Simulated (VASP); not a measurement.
# ZnNi (Pm-3m) in VASP: a series of runs, part 3 of 3

VASP 6.6.1.

### 5 Single point, r2SCAN, collinear spin, twin_end start

Input file POSCAR:

```
ZnNi
1.0
    2.9083000000      0.0000000000      0.0000000000
    0.0000000000      2.9083000000      0.0000000000
    0.0000000000      0.0000000000      2.9083000000
Zn Ni
1 1
Direct
    0.5000000000      0.5000000000      0.5000000000
    0.0000000000      0.0000000000      0.0000000000
```

Input file INCAR.step1:

```
SYSTEM = ZnNi
  PREC = Accurate
  ENCUT = 520
  ISMEAR = -1
  SIGMA = 0.1
  LREAL = .False.
  LASPH = .True.
  NELM = 150
  ISPIN = 2
  MAGMOM = 0.06 1.04
  NUPDOWN = 1.1
  LMAXMIX = 4
  NBANDS = 22
  GGA = PE
  ALGO = Normal
  EDIFF = 1E-4
  LWAVE = .True.
  LCHARG = .False.
```

Input file INCAR.step2:

```
SYSTEM = ZnNi
  PREC = Accurate
  ENCUT = 520
  EDIFF = 1E-7
  ISMEAR = -1
  SIGMA = 0.1
  LREAL = .False.
  LASPH = .True.
  NELM = 150
  ALGO = Normal
  ISIF = 2
  LWAVE = .False.
  LCHARG = .False.
  ISPIN = 2
  MAGMOM = 0.06 1.04
  LORBIT = 11
  NUPDOWN = 1.1
  LMAXMIX = 4
  METAGGA = R2SCAN
  LMIXTAU = .True.
  NBANDS = 22
  ISTART = 1
```

Input file KPOINTS:

```
regular mesh
0
Gamma
  11 11 11
  0 0 0
```

Potentials or basis: VASP PAW PBE potentials, release 64 (Zn, Ni).

Command:

```sh
cat potpaw_PBE.64/Zn/POTCAR potpaw_PBE.64/Ni/POTCAR > POTCAR
cp INCAR.step1 INCAR
mpirun -np 1 vasp_std > vasp.out
cp INCAR.step2 INCAR
mpirun -np 1 vasp_std > vasp.out
```

OUTCAR:

```text
SYSTEM = ZnNi
   PREC = Accurate
   ENCUT = 520
   EDIFF = 1E-7
   ISMEAR = -1
   LREAL = .False.
   LASPH = .True.
   NELM = 150
   ISIF = 2
   ISPIN = 2
   LORBIT = 11
   NUPDOWN = 1.1
   METAGGA = R2SCAN
   ISTART = 1

 ion  position               nearest neighbor table
   1  0.500  0.500  0.500-   2 2.52   2 2.52   2 2.52   2 2.52   2 2.52   2 2.52   2 2.52   2 2.52

   2  0.000  0.000  0.000-   1 2.52   1 2.52   1 2.52   1 2.52   1 2.52   1 2.52   1 2.52   1 2.52

  LATTYP: Found a simple cubic cell.
 ALAT       =     2.9083000000

  Lattice vectors:

 A1 = (   2.9083000000,   0.0000000000,   0.0000000000)
 A2 = (   0.0000000000,   2.9083000000,   0.0000000000)
 A3 = (   0.0000000000,   0.0000000000,   2.9083000000)

Analysis of symmetry for initial positions (statically):
=====================================================================
 Subroutine PRICEL returns:
 Original cell was already a primitive cell.

 Routine SETGRP: Setting up the symmetry group for a
 simple cubic supercell.

 Subroutine GETGRP returns: Found 48 space group operations
 (whereof 48 operations were pure point group operations)
 out of a pool of 48 trial point group operations.

The static configuration has the point symmetry O_h .

Analysis of symmetry for dynamics (positions and initial velocities):
=====================================================================
 Subroutine PRICEL returns:
 Original cell was already a primitive cell.

 Routine SETGRP: Setting up the symmetry group for a
 simple cubic supercell.

 Subroutine GETGRP returns: Found 48 space group operations
 (whereof 48 operations were pure point group operations)
 out of a pool of 48 trial point group operations.

The dynamic configuration has the point symmetry O_h .

Analysis of structural, dynamic, and magnetic symmetry:
=====================================================================
 Subroutine PRICEL returns:
 Original cell was already a primitive cell.

 Routine SETGRP: Setting up the symmetry group for a
 simple cubic supercell.

 Subroutine GETGRP returns: Found 48 space group operations
 (whereof 48 operations were pure point group operations)
 out of a pool of 48 trial point group operations.

The overall configuration has the point symmetry O_h .

 Subroutine INISYM returns: Found 48 space group operations
 (whereof 48 operations are pure point group operations),
 and found     1 'primitive' translations

----------------------------------------------------------------------------------------

                                     Primitive cell

  volume of cell :      24.5990

  direct lattice vectors                    reciprocal lattice vectors
     2.908300000  0.000000000  0.000000000     0.343843482  0.000000000  0.000000000
     0.000000000  2.908300000  0.000000000     0.000000000  0.343843482  0.000000000
     0.000000000  0.000000000  2.908300000     0.000000000  0.000000000  0.343843482

  length of vectors
     2.908300000  2.908300000  2.908300000     0.343843482  0.343843482  0.343843482

  position of ions in fractional coordinates (direct lattice)
     0.500000000  0.500000000  0.500000000
     0.000000000  0.000000000  0.000000000

  ion indices of the primitive-cell ions
   primitive index   ion index
                 1           1
                 2           2

----------------------------------------------------------------------------------------

[... 66 lines left out ...]
   LASPH  =      T    aspherical Exc in radial PAW
   ENCUT  =  520.0 eV  38.22 Ry    6.18 a.u.   5.41  5.41  5.41*2*pi/ulx,y,z
   NELM   =    150;   NELMIN=  2; NELMDL=  0     # of ELM steps
   EDIFF  = 0.1E-06   stopping-criterion for ELM
   LREAL  =      F    real-space projection
   EDIFFG = 0.1E-05   stopping-criterion for IOM
   NSW    =      0    number of steps for IOM
   IBRION =     -1    ionic relax: 0-MD 1-quasi-New 2-CG
   NFREE  =      0    steps in history (QN), initial steepest desc. (CG)
   ISIF   =      2    stress and relaxation
   ISYM   =      2    0-nonsym 1-usesym 2-fastsym
   POTIM  = 0.5000    time-step for ionic-motion
   TEBEG  =    0.0;   TEEND  =   0.0 temperature during run
   PSTRESS=    0.0 pullay stress
   NELECT =      22.0000    total number of electrons
   NUPDOWN=       1.1000    fix difference up-down
   EMIN   =  10.00;   EMAX   =-10.00  energy-range for DOS
   EFERMI =   0.00;   METHOD = LEGACY
   ISMEAR =    -1;   SIGMA  =   0.10  broadening in eV -4-tet -1-fermi 0-gaus
   EFERMI_NEDOS =   21; number of points for ismear=-14 and -15
   IALGO  =     38    algorithm
   IMIX   =      4    mixing-type and parameters
     AMIX     =   0.40;   BMIX     =  1.00
     AMIX_MAG =   1.60;   BMIX_MAG =  1.00
  volume/ion in A,a.u.               =      12.30        83.00
  Fermi-wavevector in a.u.,A,eV,Ry     =   1.577284  2.980634 33.848905  2.487824
  Thomas-Fermi vector in A             =   2.677989
   LORBIT       =     11    0 simple, 1 ext, 2 COOP (PROOUT), +10 PAW based schemes
   METAGGA = R2SCAN    functional components
   LHFCALC =     F    Hartree Fock is set to
   AEXX    =    0.0000 exact exchange contribution
   IVDW    =     0    specifies the selected vdW correction
   LEPSILON=     F    determine dielectric tensor
   LRPA    =     F    only Hartree local field effects (RPA)
 spin polarized calculation
  energy-cutoff  :      520.00
  volume of cell :       24.60
 maximum number of plane-waves:       691
 NGX is ok and might be reduce to    24
   NGX = 11   NGY = 11   NGZ = 11

 number of electron      21.9999997 magnetization       1.1000003

 Free energy of the ion-electron system (eV)
  ---------------------------------------------------
  ext. energy  EPLUGINS =         0.00000000
  ---------------------------------------------------
  free energy    TOTEN  =       -20.95126203 eV

  energy without entropy =      -20.91184820  energy(sigma->0) =      -20.93155511

 E-fermi :   5.0394     XC(G=0): -13.7858

 val. band max:        6.5719368253   @ k =   0.4545   0.3636   0.3636
 cond. band min:       5.0672314741   @ k =   0.3636   0.3636   0.1818
 fundamental gap:     -1.5047053513
 Fermi energy:         6.8151748714

 spin component 1

 k-point     1 :       0.0000    0.0000    0.0000
  band No.  band energies     occupation
      1      -4.7289      1.00000
      2      -2.0215      1.00000
      3      -2.0215      1.00000
      4      -1.2043      1.00000
      5      -1.2043      1.00000
      6      -1.2043      1.00000
[... 589 lines left out ...]
     21      28.3963      0.00000
     22      30.9128      0.00000

 [... further k-points ...]

 spin component 2

 k-point     1 :       0.0000    0.0000    0.0000
  band No.  band energies     occupation
      1      -4.4778      1.00000
      2      -1.9297      1.00000
      3      -1.9297      1.00000
      4      -1.1495      1.00000
      5      -1.1495      1.00000
      6      -1.1495      1.00000
[... 589 lines left out ...]
     21      28.6908      0.00000
     22      31.2193      0.00000

 [... further k-points ...]

------------------------ aborting loop because EDIFF is reached ----------------------------------------

  FORCE on cell =-STRESS in cart. coord.  units (eV):
  Direction    XX          YY          ZZ          XY          YZ          ZX
  --------------------------------------------------------------------------------------
  -------------------------------------------------------------------------------------
  Total       -0.5120661     -0.5120661     -0.5120661      0.0000000     -0.0000000      0.0000000
  in kB      -33.3517807    -33.3517807    -33.3517807      0.0000000     -0.0000000      0.0000000
  external PRESSURE =     -33.3517807 kB  Pullay stress =       0.0000000 kB

 VOLUME and BASIS-vectors are now :
 -----------------------------------------------------------------------------
  energy-cutoff  :      520.00
  volume of cell :       24.60
      direct lattice vectors                 reciprocal lattice vectors
     2.908300000  0.000000000  0.000000000     0.343843482  0.000000000  0.000000000
     0.000000000  2.908300000  0.000000000     0.000000000  0.343843482  0.000000000
     0.000000000  0.000000000  2.908300000     0.000000000  0.000000000  0.343843482

 POSITION                                       TOTAL-FORCE (eV/Angst)
 -----------------------------------------------------------------------------------
      1.45415      1.45415      1.45415         0.000000      0.000000      0.000000
      0.00000      0.00000      0.00000         0.000000      0.000000      0.000000
 -----------------------------------------------------------------------------------
    total drift:                                0.000000      0.000000     -0.000000

  FREE ENERGIE OF THE ION-ELECTRON SYSTEM (eV)
  ---------------------------------------------------
  free  energy   TOTEN  =       -20.9512620258 eV

  energy  without entropy=      -20.9118482004  energy(sigma->0) =      -20.93155511

 total charge

# of ion       s       p       d       tot
------------------------------------------
    1        0.590   0.565   9.754  10.909
    2        0.445   0.457   8.327   9.230
--------------------------------------------------
tot          1.036   1.022  18.081  20.139

 magnetization (x)

# of ion       s       p       d       tot
------------------------------------------
    1        0.009   0.050   0.014   0.073
    2        0.034   0.057   0.859   0.950
--------------------------------------------------
tot          0.043   0.107   0.873   1.023
```

It took 2.5 min on 1 thread of Intel Xeon Platinum 8259CL at 2.50GHz (Skylake/Cascade Lake), shared host; peak memory 0.18 GiB.

Results:

```yaml
Free_energy: -20.9513 eV
Pressure: -3.3 GPa
Net_moment: 1.10 μB per cell
Site_moments: Zn +0.07; Ni +0.95 μB
Valence_electrons_inside_the_program's_atomic_spheres: Zn 10.91; Ni 9.23
```

Caveat: the PAW data sets were made with another functional, which shifts forces and pressure a little; the total moment is fixed, so each spin has its own Fermi level.

### 6 Summary

| spin | fixed moment (μB) | pressure (GPa) | moment (μB) |
| --- | --- | --- | --- |
| collinear, zero start | 0.0 | -8.5 | 0.00 |
| collinear, twin_end start | 0.4 | -7.7 | 0.40 |
| collinear, twin_end start | 0.7 | -6.1 | 0.70 |
| collinear, twin_end start | 1.1 | -3.3 | 1.10 |

Alike in all rows: task single point; level r2SCAN; potentials or basis VASP PAW PBE potentials, release 64 (Zn, Ni); cell as given; k mesh 11 × 11 × 11; cutoff (eV) 520; smearing fermi-dirac 0.1 eV.

Caveats: the PAW data sets were made with another functional, which shifts forces and pressure a little; the total moment is fixed, so each spin has its own Fermi level.

Absolute energies hang on the potentials; compare differences alone.
